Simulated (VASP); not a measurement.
# Core-hole spectrum of SnP

Wanted: the near-edge structure of SnP. The cell has space group I4mm. The start is a cell from a database of measured crystal structures.

Calculated with VASP 6.6.1; LDA; plane waves and PAW (P, Sn_d, P), in the first sound run; inputs show where later runs differ.

Most raw output is cut from this account.

### Step 1. Starting point

Symmetry: I4mm, No. 107, tetragonal system. Conventional cell: a = 3.831 Å, b = 3.831 Å, c = 5.963 Å, α = 90.00°, β = 90.00°, γ = 90.00°. P has 5 Sn at 2.55 to 2.74 Å nearest. Nearest to Sn lie 5 P at 2.55 to 2.74 Å. Farther neighbours are not listed.

### Step 2. Supercell without a hole

The cell without a hole gives, with ICORELEVEL = 1, the Kohn-Sham core levels of the initial state. It is a supercell, which puts a hole 5.4 Å from its nearest image.

Input file INCAR:

```
SYSTEM = SnP
PREC = Accurate
ENCUT = 400
EDIFF = 1E-05
NELM = 100
ISMEAR = 0
SIGMA = 0.05
LREAL = .FALSE.
ALGO = Normal
GGA = CA
NBANDS = 47
LWAVE = .FALSE.
LCHARG = .FALSE.
KPAR = 4
NCORE = 2
ICORELEVEL = 1
```

Input file POSCAR:

```
SnP
1.0
    3.8310000000     -3.8310000000      0.0000000000
   -3.8310000000     -3.8310000000      0.0000000000
    0.0000000000      3.8310000000     -5.9630000000
P Sn P
1 4 3
Direct
    0.0360000000      0.5360000000      0.0720000000
    0.2500000000      0.7500000000      0.5000000000
    0.5000000000      0.5000000000      0.0000000000
    0.7500000000      0.2500000000      0.5000000000
    0.0000000000      0.0000000000      0.0000000000
    0.2860000000      0.2860000000      0.5720000000
    0.5360000000      0.0360000000      0.0720000000
    0.7860000000      0.7860000000      0.5720000000
```

Input file KPOINTS:

```
Automatic mesh
0
Gamma
4 4 3
0 0 0
```

Potentials, in the order of the species: P, Sn_d and P (PBE family, release 64).

Command:

```
> mpirun -np 8 vasp_std
```

Wall time 6.8 s (8 MPI ranks of Intel Xeon Platinum 8559C (Emerald Rapids), shared host); peak memory 1.4 GiB; 49 s of CPU time.

The k-mesh is coarse for a metal. These are scalar-relativistic Kohn-Sham levels of the ground state, with no core hole, so they are not binding energies. The PAW data sets were made with PBE, though LDA sets exist; this is a small mismatch.

This step gave:

```
free energy (TOTEN)     : -42.51 eV
energy at zero smearing : -42.50 eV
Fermi energy            : 7.798 eV
pressure                : -1.074 GPa
```

The two shallowest core shells; atoms whose shallowest level rounds to another's at 0.01 eV are left out. Core levels, by row:

| atom | shell | level below the Fermi level (eV) |
| --- | --- | --- |
| P1 | 2s | 168.4 |
| P1 | 2p | 118.9 |
| Sn2 | 4s | 129.7 |
| Sn2 | 4p | 85.43 |

### Step 3. K edge, Wyckoff site P a, full hole, excited electron kept

This step: supercell core-hole method, LDA, full hole, excited electron kept; plane waves and PAW (P, Sn_d, P) (VASP 6.6.1).

One core electron of the first atom, a species of its own in POSCAR, is moved to the lowest empty state, so the cell stays neutral. NBANDS covers the range above the edge.

Input file INCAR:

```
SYSTEM = SnP
PREC = Accurate
ENCUT = 400
EDIFF = 1E-06
NELM = 100
ISMEAR = 0
SIGMA = 0.05
LREAL = .FALSE.
ALGO = Normal
GGA = CA
NBANDS = 144
LWAVE = .FALSE.
LCHARG = .FALSE.
KPAR = 4
ICORELEVEL = 2
CLNT = 1
CLN = 1
CLL = 0
CLZ = 1
CH_LSPEC = .TRUE.
CH_NEDOS = 1500
CH_SIGMA = 1
```

POSCAR is that of step 2.

KPOINTS is that of step 2.

Command:

```
> mpirun -np 8 vasp_std
```

Elapsed: 25 s, on 8 MPI ranks; peak memory 1.9 GiB.

This run has no spin polarisation.

Numbers from this step:

| Item | Value |
| --- | --- |
| free energy (TOTEN) | -9.414 eV |
| energy at zero smearing | -9.410 eV |
| Fermi energy | 7.827 eV |
| pressure | 0.1967 GPa |

Smoothed further by a Gaussian, to a width of roughly 2 to 2.4 eV in all; heights scale with one over the cell volume; the energy axis is the program's own, and the fall at its high end is where NBANDS ends. The imaginary dielectric function times 10^5 by photon energy; read off at these points:

| photon energy (eV) | xx | zz |
| --- | --- | --- |
| 2087.0 | 1.2e-5 | 4.0e-6 |
| 2088.0 | 4.7e-4 | 1.8e-4 |
| 2089.0 | 0.00917 | 0.00416 |
| 2090.0 | 0.0782 | 0.0426 |
| 2091.0 | 0.287 | 0.196 |
| 2092.0 | 0.529 | 0.524 |
| 2093.0 | 0.734 | 1.11 |
| 2094.0 | 1.19 | 1.76 |
| 2094.5 | 1.49 | 1.87 |
| 2095.0 | 1.75 | 1.80 |
| 2095.6 | 1.88 | 1.60 |
| 2096.0 | 1.83 | 1.46 |
| 2097.0 | 1.45 | 1.13 |
| 2098.0 | 1.10 | 0.843 |
| 2099.0 | 0.811 | 0.592 |
| 2100.0 | 0.538 | 0.418 |
| 2101.0 | 0.388 | 0.420 |
| 2102.0 | 0.331 | 0.620 |
| 2103.0 | 0.372 | 0.823 |
| 2104.0 | 0.487 | 0.835 |
| 2105.0 | 0.589 | 0.731 |
| 2106.0 | 0.697 | 0.670 |
| 2107.0 | 0.758 | 0.673 |
| 2108.0 | 0.703 | 0.634 |
| 2109.0 | 0.621 | 0.592 |
| 2110.0 | 0.586 | 0.594 |
| 2111.0 | 0.567 | 0.612 |
| 2112.0 | 0.610 | 0.598 |
| 2113.0 | 0.732 | 0.556 |
| 2114.0 | 0.842 | 0.577 |
| 2115.0 | 0.897 | 0.661 |
| 2116.0 | 0.917 | 0.688 |
| 2116.2 | 0.918 | 0.683 |
| 2117.0 | 0.889 | 0.663 |
| 2118.0 | 0.740 | 0.675 |
| 2119.0 | 0.568 | 0.656 |
| 2120.0 | 0.489 | 0.623 |
| 2121.0 | 0.492 | 0.692 |
| 2122.0 | 0.613 | 0.824 |
| 2122.6 | 0.669 | 0.861 |
| 2122.8 | 0.671 | 0.856 |
| 2123.0 | 0.663 | 0.841 |
| 2124.0 | 0.496 | 0.631 |
| 2125.0 | 0.247 | 0.320 |
| 2126.0 | 0.0738 | 0.101 |
| 2127.0 | 0.0113 | 0.0175 |
| 2128.0 | 8.2e-4 | 0.00154 |
| 2129.0 | 2.5e-5 | 6.3e-5 |

The smoothed xx curve reaches a tenth of its top at about 2091 eV.

### Step 4. K edge, Wyckoff site P a, no hole

This step: supercell core-hole method, LDA, no hole; plane waves and PAW (P, Sn_d, P) (VASP 6.6.1).

With CLZ = 0 the final states feel no hole, which shows what the hole does. NBANDS covers the range above the edge.

INCAR: that of step 3 with these lines changed.

```diff
@@ -18,3 +18,3 @@
 CLL = 0
-CLZ = 1
+CLZ = 0
 CH_LSPEC = .TRUE.
```

POSCAR is that of step 3.

KPOINTS is that of step 3.

Command:

```
> mpirun -np 8 vasp_std
```

Wall time 22 s (8 MPI ranks); peak memory 1.8 GiB; 2.8 min of CPU time.

Numbers from this step:

```yaml
free_energy_toten: -42.51 eV
energy_at_zero_smearing: -42.50 eV
fermi_energy: 7.798 eV
pressure: -1.056 GPa
```

Smoothed further by a Gaussian, to a width of roughly 2 to 2.4 eV in all; heights scale with one over the cell volume; the energy axis is the program's own, and the fall at its high end is where NBANDS ends. Imaginary dielectric function times 10^5 against photon energy; read off at these points:

| photon energy (eV) | xx | zz |
| --- | --- | --- |
| 2088.0 | 8.5e-5 | 3.4e-5 |
| 2089.0 | 0.00260 | 1.0e-3 |
| 2090.0 | 0.0366 | 0.0132 |
| 2091.0 | 0.216 | 0.0753 |
| 2092.0 | 0.563 | 0.220 |
| 2093.0 | 0.736 | 0.469 |
| 2094.0 | 0.774 | 0.906 |
| 2095.0 | 1.04 | 1.31 |
| 2096.0 | 1.37 | 1.43 |
| 2096.2 | 1.41 | 1.43 |
| 2096.7 | 1.46 | 1.41 |
| 2097.0 | 1.46 | 1.38 |
| 2098.0 | 1.31 | 1.18 |
| 2099.0 | 1.12 | 0.871 |
| 2100.0 | 0.888 | 0.557 |
| 2101.0 | 0.650 | 0.401 |
| 2102.0 | 0.469 | 0.490 |
| 2103.0 | 0.385 | 0.703 |
| 2104.0 | 0.427 | 0.790 |
| 2105.0 | 0.501 | 0.736 |
| 2106.0 | 0.565 | 0.668 |
| 2107.0 | 0.627 | 0.658 |
| 2108.0 | 0.620 | 0.661 |
| 2109.0 | 0.572 | 0.627 |
| 2110.0 | 0.554 | 0.597 |
| 2111.0 | 0.547 | 0.581 |
| 2112.0 | 0.542 | 0.567 |
| 2113.0 | 0.589 | 0.530 |
| 2114.0 | 0.713 | 0.517 |
| 2115.0 | 0.827 | 0.570 |
| 2116.0 | 0.873 | 0.624 |
| 2117.0 | 0.911 | 0.637 |
| 2117.3 | 0.918 | 0.641 |
| 2118.0 | 0.890 | 0.657 |
| 2119.0 | 0.737 | 0.653 |
| 2120.0 | 0.570 | 0.590 |
| 2121.0 | 0.491 | 0.601 |
| 2122.0 | 0.566 | 0.732 |
| 2123.0 | 0.674 | 0.832 |
| 2123.2 | 0.675 | 0.831 |
| 2124.0 | 0.583 | 0.728 |
| 2125.0 | 0.322 | 0.412 |
| 2126.0 | 0.0997 | 0.129 |
| 2127.0 | 0.0152 | 0.0204 |
| 2128.0 | 0.00107 | 0.00163 |
| 2129.0 | 3.3e-5 | 6.6e-5 |

The smoothed xx curve reaches a tenth of its top at about 2091 eV.

### Step 5. Summary

This step: supercell core-hole method, LDA; plane waves and PAW (VASP 6.6.1).

This step runs nothing: it gathers the runs above.

Core-hole runs:

| site | hole | cost (core minutes) |
| --- | --- | --- |
| P a | full hole, excited electron kept | 3.33 |
| P a | no hole | 2.93 |

### Step 6. Outcome

```json
{
 "K edge of P a, full hole, excited electron kept": "xx reaches a tenth of its top at 2090.6 eV on the program's axis; share within the next 5 eV of the next 20 eV: 29 %",
 "K edge of P a, no hole": "xx reaches a tenth of its top at 2090.7 eV on the program's axis; share within the next 5 eV of the next 20 eV: 24 %"
}
```

**Reading.** The P K edge, for light polarised along x, reaches a tenth of its top at 2090.6 eV on the program's axis. That mark passes over any weaker pre-edge, and only dipole transitions enter. The electron from the core stays in the cell and fills some of the lowest empty states. Whether the program still counts those as final states wasn't checked, so features at and just under the onset are in doubt. Share of the first 20 eV of absorption, for light polarised along x, that lies within 5 eV of each run's own onset: 24 % with no hole and 29 % with full hole, excited electron kept. The hole draws weight to the edge. One site of the element was run (Wyckoff letter a). With 8 atoms and a 4×4×3 mesh the peak shapes still carry the imprint of the mesh, and the holes are close enough to feel one another. The fall at the high end is where NBANDS ends. The other core electrons stay frozen, so neither the program's energy axis nor the change of TOTEN is an excitation energy; spectra are aligned at the onset when set beside measurement. The atoms weren't relaxed and carry forces of up to 0.37 eV/Å at LDA in the cell without a hole, so the numbers belong to the given coordinates, and a relaxation would change them. Not tabulated here, as repeats of values shown or as unfit to read for their mesh, reference level or band range: core levels (K edge).

[Lines on the potential files, build, host, timing and source positions are cut from VASP's logs without a mark.]

[Logs are printed without paths, hosts, clocks, repeated set-up lines and the standing remarks that a program may print on its own settings, such as how far it seeks lower states.]

[Hosts, paths, dates, database ids (printed as entryN), source tags and the programs' standing remarks are cut or masked in the printed files.]
